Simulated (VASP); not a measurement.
# LaAl (Cmcm) in VASP: single point with PBEsol

Aim: the single point of LaAl with PBEsol.

Everything below comes from runs of VASP 6.6.1. Logs are shortened: lines on timing, memory, paths and dates and some standing lists are left out, and cuts for length are marked.

## Step 1: The cell of the first run

Symmetry: Cmcm, No. 63, orthorhombic system. Conventional cell: a = 9.383 Å, b = 7.681 Å, c = 5.649 Å, α = 90.00°, β = 90.00°, γ = 90.00°. Al (site symmetry m2m) has 2 Al at 2.75 Å and 8 La at 3.20 to 3.29 Å within 3.6 Å. Al (site symmetry 2/m) has 4 Al at 2.75 to 2.82 Å and 8 La at 3.37 to 3.56 Å within 3.6 Å. Within 4.2 Å of La (site symmetry m) lie 8 Al at 3.20 to 3.56 Å and 7 La at 3.35 to 4.07 Å.

## Step 2: Single point, PBEsol

The input, INCAR:

```
  PREC = Accurate
  ENCUT = 520
  EDIFF = 1E-6
  ISMEAR = 0
  SIGMA = 0.05
  LREAL = False
  LASPH = True
  NELM = 80
  ALGO = Fast
  ISIF = 2
  LWAVE = False
  LCHARG = False
  GGA = PS
  NBANDS = 38
```

The input, KPOINTS:

```
Automatic mesh
0
Gamma
  6 6 6
```

The input, POSCAR:

```
LaAl
1.0
    4.6913445578     -3.8404483732      0.0000000000
    4.6913445578      3.8404483732      0.0000000000
    0.0000000000      0.0000000000      5.6494295761
Al La
4 4
Direct
    0.3065092059      0.6934907941      0.7500000000
    0.6934907941      0.3065092059      0.2500000000
    0.0000000000      0.0000000000      0.5000000000
    0.0000000000      0.0000000000      0.0000000000
    0.4874305611      0.1550525569      0.7500000000
    0.5125694389      0.8449474431      0.2500000000
    0.8449474431      0.5125694389      0.7500000000
    0.1550525569      0.4874305611      0.2500000000
```

Potentials or basis: VASP PAW PBE potentials, release 64 (Al, La).

The run is started by

```console
> cat potpaw_PBE.64/Al/POTCAR potpaw_PBE.64/La/POTCAR > POTCAR
> mpirun -np 1 vasp_std > vasp.out
```

OUTCAR:

```text
PREC = Accurate
   ENCUT = 520
   EDIFF = 1E-6
   ISMEAR = 0
   LREAL = False
   LASPH = True
   NELM = 80
   ISIF = 2
   GGA = PS

 ion  position               nearest neighbor table
   1  0.307  0.693  0.750-   3 2.75   4 2.75   5 3.20   7 3.20   7 3.23   5 3.23   8 3.29   6 3.29
                             8 3.29   6 3.29
   2  0.693  0.307  0.250-   3 2.75   4 2.75   6 3.20   8 3.20   6 3.23   8 3.23   5 3.29   5 3.29
                             7 3.29   7 3.29
   3  0.000  0.000  0.500-   1 2.75   2 2.75   4 2.82   4 2.82   6 3.37   7 3.37   8 3.37   5 3.37

   4  0.000  0.000  0.000-   1 2.75   2 2.75   3 2.82   3 2.82   6 3.37   7 3.37   8 3.37   5 3.37

   5  0.487  0.155  0.750-   1 3.20   1 3.23   2 3.29   2 3.29   7 3.35   4 3.37   3 3.37   6 3.38
                             6 3.38
   6  0.513  0.845  0.250-   2 3.20   2 3.23   1 3.29   1 3.29   8 3.35   3 3.37   4 3.37   5 3.38
                             5 3.38
   7  0.845  0.513  0.750-   1 3.20   1 3.23   2 3.29   2 3.29   5 3.35   4 3.37   3 3.37   8 3.38
                             8 3.38
   8  0.155  0.487  0.250-   2 3.20   2 3.23   1 3.29   1 3.29   6 3.35   3 3.37   4 3.37   7 3.38
                             7 3.38

  LATTYP: Found a base centered orthorhombic cell.
 ALAT       =     7.6808967464
 B/A-ratio  =     1.2215616777
 C/A-ratio  =     0.7355169276

  Lattice vectors:

 A1 = (  -4.6913445578,  -3.8404483732,   0.0000000000)
 A2 = (   4.6913445578,  -3.8404483732,   0.0000000000)
 A3 = (   0.0000000000,   0.0000000000,   5.6494295761)

Analysis of symmetry for initial positions (statically):
=====================================================================
 Subroutine PRICEL returns:
 Original cell was already a primitive cell.

 Routine SETGRP: Setting up the symmetry group for a
 base centered orthorhombic supercell.

 Subroutine GETGRP returns: Found  8 space group operations
 (whereof  4 operations were pure point group operations)
 out of a pool of  8 trial point group operations.

The static configuration has the point symmetry C_2h.
 The point group associated with its full space group is D_2h.

Analysis of symmetry for dynamics (positions and initial velocities):
=====================================================================
 Subroutine PRICEL returns:
 Original cell was already a primitive cell.

 Routine SETGRP: Setting up the symmetry group for a
 base centered orthorhombic supercell.

 Subroutine GETGRP returns: Found  8 space group operations
 (whereof  4 operations were pure point group operations)
 out of a pool of  8 trial point group operations.

The dynamic configuration has the point symmetry C_2h.
 The point group associated with its full space group is D_2h.

 Subroutine INISYM returns: Found  8 space group operations
 (whereof  4 operations are pure point group operations),
 and found     1 'primitive' translations

----------------------------------------------------------------------------------------

                                     Primitive cell

  volume of cell :     203.5700

  direct lattice vectors                    reciprocal lattice vectors
     4.691344558 -3.840448373  0.000000000     0.106579253 -0.130193131  0.000000000
     4.691344558  3.840448373  0.000000000     0.106579253  0.130193131  0.000000000
     0.000000000  0.000000000  5.649429576     0.000000000  0.000000000  0.177009021

  length of vectors
     6.062817618  6.062817618  5.649429576     0.168253941  0.168253941  0.177009021

  position of ions in fractional coordinates (direct lattice)
     0.306509206  0.693490794  0.750000000
     0.693490794  0.306509206  0.250000000
     0.000000000  0.000000000  0.500000000
     0.000000000  0.000000000  0.000000000
     0.487430561  0.155052557  0.750000000
     0.512569439  0.844947443  0.250000000
     0.844947443  0.512569439  0.750000000
     0.155052557  0.487430561  0.250000000

  ion indices of the primitive-cell ions
   primitive index   ion index
                 1           1
                 2           2
                 3           3
                 4           4
                 5           5
                 6           6
                 7           7
                 8           8

----------------------------------------------------------------------------------------

 KPOINTS: Automatic mesh

Automatic generation of k-mesh.
 Grid dimensions read from file:
 generate k-points for:    6    6    6

 Generating k-lattice:

  Cartesian coordinates                     Fractional coordinates (reciprocal lattice)
     0.017763209 -0.021698855  0.000000000     0.166666667  0.000000000  0.000000000
     0.017763209  0.021698855  0.000000000     0.000000000  0.166666667  0.000000000
     0.000000000  0.000000000  0.029501504     0.000000000  0.000000000  0.166666667

  Length of vectors
     0.028042324  0.028042324  0.029501504

  Shift w.r.t. Gamma in fractional coordinates (k-lattice)
     0.000000000  0.000000000  0.000000000

 Subroutine IBZKPT returns following result:
 ===========================================

 Found     52 irreducible k-points:

 Following reciprocal coordinates:
            Coordinates               Weight
  0.000000  0.000000  0.000000      1.000000
  0.166667  0.000000  0.000000      4.000000
  0.333333  0.000000  0.000000      4.000000
  0.500000  0.000000  0.000000      2.000000
  0.166667  0.166667  0.000000      2.000000
  0.333333  0.166667  0.000000      4.000000
[... 16 lines left out ...]
  0.333333  0.333333  0.166667      4.000000
  0.500000  0.333333  0.166667      8.000000
 [... further k-points ...]
   k-points           NKPTS =     52   k-points in BZ     NKDIM =     52   number of bands    NBANDS=     38
   number of dos      NEDOS =    301   number of ions     NIONS =      8
   total plane-waves  NPLWV =  96768
   dimension x,y,z NGX =    48 NGY =   48 NGZ =   42
   dimension x,y,z NGXF=    96 NGYF=   96 NGZF=   84
   ions per type =               4   4
   NGX,Y,Z   is equivalent  to a cutoff of  13.16, 13.16, 12.36 a.u.
   NGXF,Y,Z  is equivalent  to a cutoff of  26.32, 26.32, 24.72 a.u.
 SYSTEM =  unknown system
   PREC   = accura    normal or accurate (medium, high low for compatibility)
   ISTART =      0    job   : 0-new  1-cont  2-samecut
   ICHARG =      2    charge: 1-file 2-atom 10-const
   ISPIN  =      1    spin polarized calculation?
   LNONCOLLINEAR =      F non collinear calculations
   LSORBIT =      F    spin-orbit coupling
   LASPH  =      T    aspherical Exc in radial PAW
   ENCUT  =  520.0 eV  38.22 Ry    6.18 a.u.  11.27 11.27 10.50*2*pi/ulx,y,z
   NELM   =     80;   NELMIN=  2; NELMDL= -5     # of ELM steps
   EDIFF  = 0.1E-05   stopping-criterion for ELM
   LREAL  =      F    real-space projection
   EDIFFG = 0.1E-04   stopping-criterion for IOM
   NSW    =      0    number of steps for IOM
   IBRION =     -1    ionic relax: 0-MD 1-quasi-New 2-CG
   NFREE  =      0    steps in history (QN), initial steepest desc. (CG)
   ISIF   =      2    stress and relaxation
   ISYM   =      2    0-nonsym 1-usesym 2-fastsym
   POTIM  = 0.5000    time-step for ionic-motion
   TEBEG  =    0.0;   TEEND  =   0.0 temperature during run
   PSTRESS=    0.0 pullay stress
   NELECT =      56.0000    total number of electrons
   NUPDOWN=      -1.0000    fix difference up-down
   EMIN   =  10.00;   EMAX   =-10.00  energy-range for DOS
   EFERMI =   0.00;   METHOD = LEGACY
   ISMEAR =     0;   SIGMA  =   0.05  broadening in eV -4-tet -1-fermi 0-gaus
   EFERMI_NEDOS =   21; number of points for ismear=-14 and -15
   IALGO  =     68    algorithm
   IMIX   =      4    mixing-type and parameters
     AMIX     =   0.40;   BMIX     =  1.00
     AMIX_MAG =   1.60;   BMIX_MAG =  1.00
  volume/ion in A,a.u.               =      25.45       171.72
  Fermi-wavevector in a.u.,A,eV,Ry     =   1.064714  2.012017 15.423775  1.133615
  Thomas-Fermi vector in A             =   2.200241
   LORBIT       =      0    0 simple, 1 ext, 2 COOP (PROOUT), +10 PAW based schemes
   GGA     = PS    functional components
   LHFCALC =     F    Hartree Fock is set to
   AEXX    =    0.0000 exact exchange contribution
   IVDW    =     0    specifies the selected vdW correction
   LEPSILON=     F    determine dielectric tensor
   LRPA    =     F    only Hartree local field effects (RPA)
 non-spin polarized calculation
 RMM-DIIS sequential band-by-band and
 Gauss-broadening in eV      SIGMA  =   0.05
  energy-cutoff  :      520.00
  volume of cell :      203.57
 maximum number of plane-waves:      5532
 NGX is ok and might be reduce to    48
   NGX = 23   NGY = 23   NGZ = 21

 number of electron      55.9999998 magnetization

 Free energy of the ion-electron system (eV)
  ---------------------------------------------------
  ext. energy  EPLUGINS =         0.00000000
  ---------------------------------------------------
  free energy    TOTEN  =       -41.00699155 eV

  energy without entropy =      -41.00395422  energy(sigma->0) =      -41.00547289

 E-fermi :   8.1062     XC(G=0): -10.0932

 val. band max:        8.0999319781   @ k =   0.3333   0.1667   0.0000
 cond. band min:       8.1111048941   @ k =   0.1667   0.1667   0.3333
 fundamental gap:      0.0111729160
 Fermi energy:         8.1062096294

 k-point     1 :       0.0000    0.0000    0.0000
  band No.  band energies     occupation
      1     -24.6031      2.00000
      2     -24.4127      2.00000
      3     -24.3454      2.00000
      4     -24.2624      2.00000
      5      -9.0347      2.00000
      6      -8.8675      2.00000
[... 30 lines left out ...]
     37       9.9190      0.00000
     38      10.0276      0.00000

 k-point     2 :       0.1667    0.0000    0.0000
  band No.  band energies     occupation
      1     -24.5935      2.00000
      2     -24.4343      2.00000
      3     -24.3315      2.00000
      4     -24.2643      2.00000
      5      -9.0088      2.00000
      6      -8.8654      2.00000
[... 30 lines left out ...]
     37       9.9489      0.00000
     38       9.9643      0.00000

 k-point     3 :       0.3333    0.0000    0.0000
  band No.  band energies     occupation
      1     -24.5669      2.00000
      2     -24.4762      2.00000
      3     -24.3108      2.00000
      4     -24.2699      2.00000
      5      -8.9360      2.00000
      6      -8.8601      2.00000
[... 30 lines left out ...]
     37      10.0384      0.00000
     38      10.0691      0.00000

 k-point     4 :       0.5000    0.0000    0.0000
  band No.  band energies     occupation
      1     -24.5382      2.00000
      2     -24.5107      2.00000
      3     -24.3002      2.00000
      4     -24.2749      2.00000
      5      -8.8568      2.00000
      6      -8.8490      2.00000
[... 30 lines left out ...]
     37       9.9088      0.00000
     38       9.9881      0.00000
[... 703 lines left out ...]
      4     -24.2643      2.00000
      5      -9.0146      2.00000
      6      -8.8400      2.00000
[... 30 lines left out ...]
     37       9.9676      0.00000
     38      10.0207      0.00000

 k-point    23 :       0.3333    0.3333    0.1667
  band No.  band energies     occupation
      1     -24.5182      2.00000
      2     -24.4949      2.00000
      3     -24.3437      2.00000
      4     -24.2683      2.00000
      5      -8.8955      2.00000
      6      -8.8917      2.00000
[... 30 lines left out ...]
     37       9.7230      0.00000
     38       9.7774      0.00000

 k-point    24 :       0.5000    0.3333    0.1667
  band No.  band energies     occupation
      1     -24.5140      2.00000
      2     -24.4854      2.00000
      3     -24.3698      2.00000
      4     -24.2561      2.00000
      5      -8.9378      2.00000
      6      -8.8447      2.00000
[... 30 lines left out ...]
     37       9.7065      0.00000
     38       9.9186      0.00000

 [... further k-points ...]
[... 5 lines left out ...]
  --------------------------------------------------------------------------------------
  -------------------------------------------------------------------------------------
  Total       -0.0068744     -0.0198461      0.0586226      0.0000000     -0.0000000      0.0000000
  in kB       -0.0541045     -0.1561964      0.4613830      0.0000000     -0.0000000      0.0000000
  external PRESSURE =       0.0836940 kB  Pullay stress =       0.0000000 kB

 VOLUME and BASIS-vectors are now :
 -----------------------------------------------------------------------------
  energy-cutoff  :      520.00
  volume of cell :      203.57
      direct lattice vectors                 reciprocal lattice vectors
     4.691344558 -3.840448373  0.000000000     0.106579253 -0.130193131  0.000000000
     4.691344558  3.840448373  0.000000000     0.106579253  0.130193131  0.000000000
     0.000000000  0.000000000  5.649429576     0.000000000  0.000000000  0.177009021

 POSITION                                       TOTAL-FORCE (eV/Angst)
 -----------------------------------------------------------------------------------
      4.69134      1.48618      4.23707         0.000000     -0.000190      0.000000
      4.69134     -1.48618      1.41236         0.000000      0.000190      0.000000
      0.00000      0.00000      2.82471         0.000000      0.000000      0.000000
      0.00000      0.00000      0.00000         0.000000      0.000000      0.000000
      3.01411     -1.27648      4.23707        -0.001289      0.001093     -0.000000
      6.36858      1.27648      1.41236         0.001289     -0.001093      0.000000
      6.36858     -1.27648      4.23707         0.001289      0.001093     -0.000000
      3.01411      1.27648      1.41236        -0.001289     -0.001093      0.000000
 -----------------------------------------------------------------------------------
    total drift:                                0.000000      0.000000      0.000000

  FREE ENERGIE OF THE ION-ELECTRON SYSTEM (eV)
  ---------------------------------------------------
  free  energy   TOTEN  =       -41.0069915537 eV

  energy  without entropy=      -41.0039542173  energy(sigma->0) =      -41.00547289
```

Wall time 21 min (1 thread of Intel Xeon 6975P-C (Granite Rapids), shared host); peak memory 0.56 GiB.

Results:

```
Free energy            : -41.0070 eV
Pressure               : 0.0 GPa
Band gap on the k mesh : zero (bands 28 and 29 overlap by 0.62 eV)
```

Caveat: the PAW data sets were made with another functional, which shifts forces and pressure a little; spin-orbit coupling is left out, which moves the levels of the heavy elements.
